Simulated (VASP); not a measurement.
# Bi2PdPt (P-3m1) in VASP: single point with PBEsol

Aim: the single point of Bi2PdPt with PBEsol.

Everything below comes from runs of VASP 6.6.1. Logs are shortened: lines on timing, memory, paths and dates and some standing lists are left out, and cuts for length are marked.

## 1. The cell of the first run

Symmetry: P-3m1, No. 164, trigonal system. The conventional cell has a = 4.329 Å, b = 4.329 Å, c = 5.626 Å, α = 90.00°, β = 90.00°, γ = 120.00°. Bi (site symmetry 3m) has 3 Pt at 2.85 Å and 3 Pd at 2.88 Å and 3 Bi at 3.72 Å within 3.8 Å. Pd (site symmetry -3m) has 2 Pt at 2.81 Å and 6 Bi at 2.88 Å within 3.7 Å. Pt (site symmetry -3m) has 2 Pd at 2.81 Å and 6 Bi at 2.85 Å within 3.7 Å.

## 2. Single point, PBEsol

INCAR

```
ALGO = Normal ; EDIFF = 1E-7
ENCUT = 520 ; GGA = PS
ISIF = 2 ; ISMEAR = -1
LASPH = True ; LCHARG = False
LREAL = False ; LWAVE = False
NBANDS = 33 ; NELM = 100
PREC = Accurate ; SIGMA = 0.05
```

KPOINTS

```
k-points
0
Gamma
  6 6 4
```

POSCAR

```
Bi2PdPt
1.0
    4.3289920000      0.0000000000      0.0000000000
   -2.1644960000      3.7490170000      0.0000000000
    0.0000000000      0.0000000000      5.6259150000
Bi Pd Pt
2 1 1
Direct
    0.3333330000      0.6666670000      0.2448810000
    0.6666670000      0.3333330000      0.7551190000
    0.0000000000      0.0000000000      0.5000000000
    0.0000000000      0.0000000000      0.0000000000
```

Potentials or basis: VASP PAW PBE potentials, release 64 (Bi_d, Pd, Pt).

Started as:

```sh
> cat potpaw_PBE.64/Bi_d/POTCAR potpaw_PBE.64/Pd/POTCAR potpaw_PBE.64/Pt/POTCAR > POTCAR
> mpirun -np 1 vasp_std > vasp.out
```

OUTCAR:

```text
EDIFF = 1E-7
   ENCUT = 520
   GGA = PS
   ISIF = 2
   ISMEAR = -1
   LASPH = True
   LREAL = False
   NELM = 100
   PREC = Accurate

 ion  position               nearest neighbor table
   1  0.333  0.667  0.245-   4 2.85   4 2.85   4 2.85   3 2.88   3 2.88   3 2.88   2 3.72   2 3.72
                             2 3.72   2 3.81   2 3.81   2 3.81
   2  0.667  0.333  0.755-   4 2.85   4 2.85   4 2.85   3 2.88   3 2.88   3 2.88   1 3.72   1 3.72
                             1 3.72   1 3.81   1 3.81   1 3.81
   3  0.000  0.000  0.500-   4 2.81   4 2.81   1 2.88   2 2.88   1 2.88   2 2.88   2 2.88   1 2.88

   4  0.000  0.000  0.000-   3 2.81   3 2.81   1 2.85   2 2.85   1 2.85   2 2.85   2 2.85   1 2.85

  LATTYP: Found a hexagonal cell.
 ALAT       =     4.3289920000
 C/A-ratio  =     1.2995900662

  Lattice vectors:

 A1 = (   4.3289920000,   0.0000000000,   0.0000000000)
 A2 = (  -2.1644960000,   3.7490170000,   0.0000000000)
 A3 = (   0.0000000000,   0.0000000000,   5.6259150000)

Analysis of symmetry for initial positions (statically):
=====================================================================
 Subroutine PRICEL returns:
 Original cell was already a primitive cell.

 Routine SETGRP: Setting up the symmetry group for a
 hexagonal supercell.

 Subroutine GETGRP returns: Found 12 space group operations
 (whereof 12 operations were pure point group operations)
 out of a pool of 24 trial point group operations.

The static configuration has the point symmetry D_3d.

Analysis of symmetry for dynamics (positions and initial velocities):
=====================================================================
 Subroutine PRICEL returns:
 Original cell was already a primitive cell.

 Routine SETGRP: Setting up the symmetry group for a
 hexagonal supercell.

 Subroutine GETGRP returns: Found 12 space group operations
 (whereof 12 operations were pure point group operations)
 out of a pool of 24 trial point group operations.

The dynamic configuration has the point symmetry D_3d.

 Subroutine INISYM returns: Found 12 space group operations
 (whereof 12 operations are pure point group operations),
 and found     1 'primitive' translations

----------------------------------------------------------------------------------------

                                     Primitive cell

  volume of cell :      91.3056

  direct lattice vectors                    reciprocal lattice vectors
     4.328992000  0.000000000  0.000000000     0.231000658  0.133368294  0.000000000
    -2.164496000  3.749017000  0.000000000     0.000000000  0.266736587  0.000000000
     0.000000000  0.000000000  5.625915000     0.000000000  0.000000000  0.177748864

  length of vectors
     4.328992000  4.328991961  5.625915000     0.266736585  0.266736587  0.177748864

  position of ions in fractional coordinates (direct lattice)
     0.333333000  0.666667000  0.244881000
     0.666667000  0.333333000  0.755119000
     0.000000000  0.000000000  0.500000000
     0.000000000  0.000000000  0.000000000

  ion indices of the primitive-cell ions
   primitive index   ion index
                 1           1
                 2           2
                 3           3
                 4           4

----------------------------------------------------------------------------------------

 KPOINTS: k-points

Automatic generation of k-mesh.
 Grid dimensions read from file:
 generate k-points for:    6    6    4

 Generating k-lattice:

  Cartesian coordinates                     Fractional coordinates (reciprocal lattice)
     0.038500110  0.022228049  0.000000000     0.166666667 -0.000000000  0.000000000
     0.000000000  0.044456098  0.000000000     0.000000000  0.166666667  0.000000000
     0.000000000  0.000000000  0.044437216     0.000000000  0.000000000  0.250000000

  Length of vectors
     0.044456097  0.044456098  0.044437216

  Shift w.r.t. Gamma in fractional coordinates (k-lattice)
     0.000000000  0.000000000  0.000000000

 Subroutine IBZKPT returns following result:
 ===========================================

 Found     24 irreducible k-points:

 Following reciprocal coordinates:
            Coordinates               Weight
  0.000000  0.000000  0.000000      1.000000
  0.166667  0.000000  0.000000      6.000000
  0.333333  0.000000  0.000000      6.000000
  0.500000 -0.000000  0.000000      3.000000
  0.166667  0.166667  0.000000      6.000000
  0.333333  0.166667  0.000000     12.000000
[... 16 lines left out ...]
  0.333333  0.166667  0.500000     12.000000
  0.333333  0.333333  0.500000      2.000000
   k-points           NKPTS =     24   k-points in BZ     NKDIM =     24   number of bands    NBANDS=     33
   number of dos      NEDOS =    301   number of ions     NIONS =      4
   total plane-waves  NPLWV =  43008
   dimension x,y,z NGX =    32 NGY =   32 NGZ =   42
   dimension x,y,z NGXF=    64 NGYF=   64 NGZF=   84
   ions per type =               2   1   1
   NGX,Y,Z   is equivalent  to a cutoff of  12.29, 12.29, 12.41 a.u.
   NGXF,Y,Z  is equivalent  to a cutoff of  24.58, 24.58, 24.82 a.u.
 SYSTEM =  unknown system
   PREC   = accura    normal or accurate (medium, high low for compatibility)
   ISTART =      0    job   : 0-new  1-cont  2-samecut
   ICHARG =      2    charge: 1-file 2-atom 10-const
   ISPIN  =      1    spin polarized calculation?
   LNONCOLLINEAR =      F non collinear calculations
   LSORBIT =      F    spin-orbit coupling
   LASPH  =      T    aspherical Exc in radial PAW
   ENCUT  =  520.0 eV  38.22 Ry    6.18 a.u.   8.05  8.05 10.46*2*pi/ulx,y,z
   NELM   =    100;   NELMIN=  2; NELMDL= -5     # of ELM steps
   EDIFF  = 0.1E-06   stopping-criterion for ELM
   LREAL  =      F    real-space projection
   EDIFFG = 0.1E-05   stopping-criterion for IOM
   NSW    =      0    number of steps for IOM
   IBRION =     -1    ionic relax: 0-MD 1-quasi-New 2-CG
   NFREE  =      0    steps in history (QN), initial steepest desc. (CG)
   ISIF   =      2    stress and relaxation
   ISYM   =      2    0-nonsym 1-usesym 2-fastsym
   POTIM  = 0.5000    time-step for ionic-motion
   TEBEG  =    0.0;   TEEND  =   0.0 temperature during run
   PSTRESS=    0.0 pullay stress
   NELECT =      50.0000    total number of electrons
   NUPDOWN=      -1.0000    fix difference up-down
   EMIN   =  10.00;   EMAX   =-10.00  energy-range for DOS
   EFERMI =   0.00;   METHOD = LEGACY
   ISMEAR =    -1;   SIGMA  =   0.05  broadening in eV -4-tet -1-fermi 0-gaus
   EFERMI_NEDOS =   21; number of points for ismear=-14 and -15
   IALGO  =     38    algorithm
   IMIX   =      4    mixing-type and parameters
     AMIX     =   0.40;   BMIX     =  1.00
     AMIX_MAG =   1.60;   BMIX_MAG =  1.00
  volume/ion in A,a.u.               =      22.83       154.04
  Fermi-wavevector in a.u.,A,eV,Ry     =   1.339365  2.531033 24.407484  1.793899
  Thomas-Fermi vector in A             =   2.467763
   LORBIT       =      0    0 simple, 1 ext, 2 COOP (PROOUT), +10 PAW based schemes
   GGA     = PS    functional components
   LHFCALC =     F    Hartree Fock is set to
   AEXX    =    0.0000 exact exchange contribution
   IVDW    =     0    specifies the selected vdW correction
   LEPSILON=     F    determine dielectric tensor
   LRPA    =     F    only Hartree local field effects (RPA)
 non-spin polarized calculation
  energy-cutoff  :      520.00
  volume of cell :       91.31
 maximum number of plane-waves:      2490
   NGX = 17   NGY = 17   NGZ = 21

 number of electron      49.9999995 magnetization

 Free energy of the ion-electron system (eV)
  ---------------------------------------------------
  ext. energy  EPLUGINS =         0.00000000
  ---------------------------------------------------
  free energy    TOTEN  =       -22.72811347 eV

  energy without entropy =      -22.70934226  energy(sigma->0) =      -22.71872787

 E-fermi :   8.5481     XC(G=0): -11.3987

 val. band max:        8.5328120407   @ k =   0.3333   0.1667   0.0000
 cond. band min:       8.7305394671   @ k =   0.1667   0.1667   0.2500
 fundamental gap:      0.1977274264
 Fermi energy:         8.5481423465

 k-point     1 :       0.0000    0.0000    0.0000
  band No.  band energies     occupation
      1     -14.1942      2.00000
      2     -14.1942      2.00000
      3     -14.1552      2.00000
      4     -14.1516      2.00000
      5     -14.1516      2.00000
      6     -14.1450      2.00000
[... 25 lines left out ...]
     32      14.5670      0.00000
     33      16.4568      0.00000

 k-point     2 :       0.1667    0.0000    0.0000
  band No.  band energies     occupation
      1     -14.1941      2.00000
      2     -14.1886      2.00000
      3     -14.1630      2.00000
      4     -14.1527      2.00000
      5     -14.1470      2.00000
      6     -14.1412      2.00000
[... 25 lines left out ...]
     32      14.9121      0.00000
     33      15.5410      0.00000

 k-point     3 :       0.3333    0.0000    0.0000
  band No.  band energies     occupation
      1     -14.1938      2.00000
      2     -14.1849      2.00000
      3     -14.1740      2.00000
      4     -14.1503      2.00000
      5     -14.1376      2.00000
      6     -14.1342      2.00000
[... 25 lines left out ...]
     32      14.8181      0.00000
     33      16.3738      0.00000

 k-point     4 :       0.5000   -0.0000    0.0000
  band No.  band energies     occupation
      1     -14.1937      2.00000
      2     -14.1892      2.00000
      3     -14.1790      2.00000
      4     -14.1456      2.00000
      5     -14.1330      2.00000
      6     -14.1329      2.00000
[... 673 lines left out ...]
     32      15.2041      0.00000
     33      17.0272      0.00000

 k-point    23 :       0.3333    0.1667    0.5000
  band No.  band energies     occupation
      1     -14.1783      2.00000
      2     -14.1750      2.00000
      3     -14.1664      2.00000
      4     -14.1589      2.00000
      5     -14.1484      2.00000
      6     -14.1418      2.00000
[... 25 lines left out ...]
     32      16.1944      0.00000
     33      17.0212      0.00000

 k-point    24 :       0.3333    0.3333    0.5000
  band No.  band energies     occupation
      1     -14.1742      2.00000
      2     -14.1742      2.00000
      3     -14.1676      2.00000
      4     -14.1528      2.00000
      5     -14.1408      2.00000
      6     -14.1389      2.00000
[... 25 lines left out ...]
     32      15.3719      0.00000
     33      17.3904      0.00000

------------------------ aborting loop because EDIFF is reached ----------------------------------------

  FORCE on cell =-STRESS in cart. coord.  units (eV):
  Direction    XX          YY          ZZ          XY          YZ          ZX
  --------------------------------------------------------------------------------------
  -------------------------------------------------------------------------------------
  Total       -1.0599252     -1.0599252     -1.5978824      0.0000000      0.0000000      0.0000000
  in kB      -18.5989510    -18.5989506    -28.0387102      0.0000000      0.0000000      0.0000000
  external PRESSURE =     -21.7455372 kB  Pullay stress =       0.0000000 kB

 VOLUME and BASIS-vectors are now :
 -----------------------------------------------------------------------------
  energy-cutoff  :      520.00
  volume of cell :       91.31
      direct lattice vectors                 reciprocal lattice vectors
     4.328992000  0.000000000  0.000000000     0.231000658  0.133368294  0.000000000
    -2.164496000  3.749017000  0.000000000     0.000000000  0.266736587  0.000000000
     0.000000000  0.000000000  5.625915000     0.000000000  0.000000000  0.177748864

 POSITION                                       TOTAL-FORCE (eV/Angst)
 -----------------------------------------------------------------------------------
     -0.00000      2.49935      1.37768         0.000000      0.000000      0.073792
      2.16450      1.24967      4.24824        -0.000000     -0.000000     -0.073792
      0.00000      0.00000      2.81296         0.000000      0.000000      0.000000
      0.00000      0.00000      0.00000         0.000000      0.000000      0.000000
 -----------------------------------------------------------------------------------
    total drift:                                0.000000     -0.000000      0.000000

  FREE ENERGIE OF THE ION-ELECTRON SYSTEM (eV)
  ---------------------------------------------------
  free  energy   TOTEN  =       -22.7281134725 eV

  energy  without entropy=      -22.7093422596  energy(sigma->0) =      -22.71872787
```

Run time: 62 s. Hardware: 1 thread of AMD EPYC 7R13 (Zen 3), shared host; peak memory 0.21 GiB.

Results:

- Free energy: -22.7281 eV
- Pressure: -2.2 GPa
- Largest force: 0.074 eV/Å
- Band gap on the k mesh: zero (band 25 reaches 10.66 eV, above the bottom of band 26 at 7.15 eV)

Forces in eV/Å, atoms in the order of the input:
```
Bi   0.000  0.000  0.074
Bi   0.000  0.000 -0.074
Pd   0.000  0.000  0.000
Pt   0.000  0.000  0.000
```

Stress tensor (GPa, compression positive):
```
-1.86  0.00  0.00
 0.00 -1.86  0.00
 0.00  0.00 -2.80
```

Caveat: the PAW data sets were made with another functional, which shifts forces and pressure a little; spin-orbit coupling is left out, which moves the levels of the heavy elements.
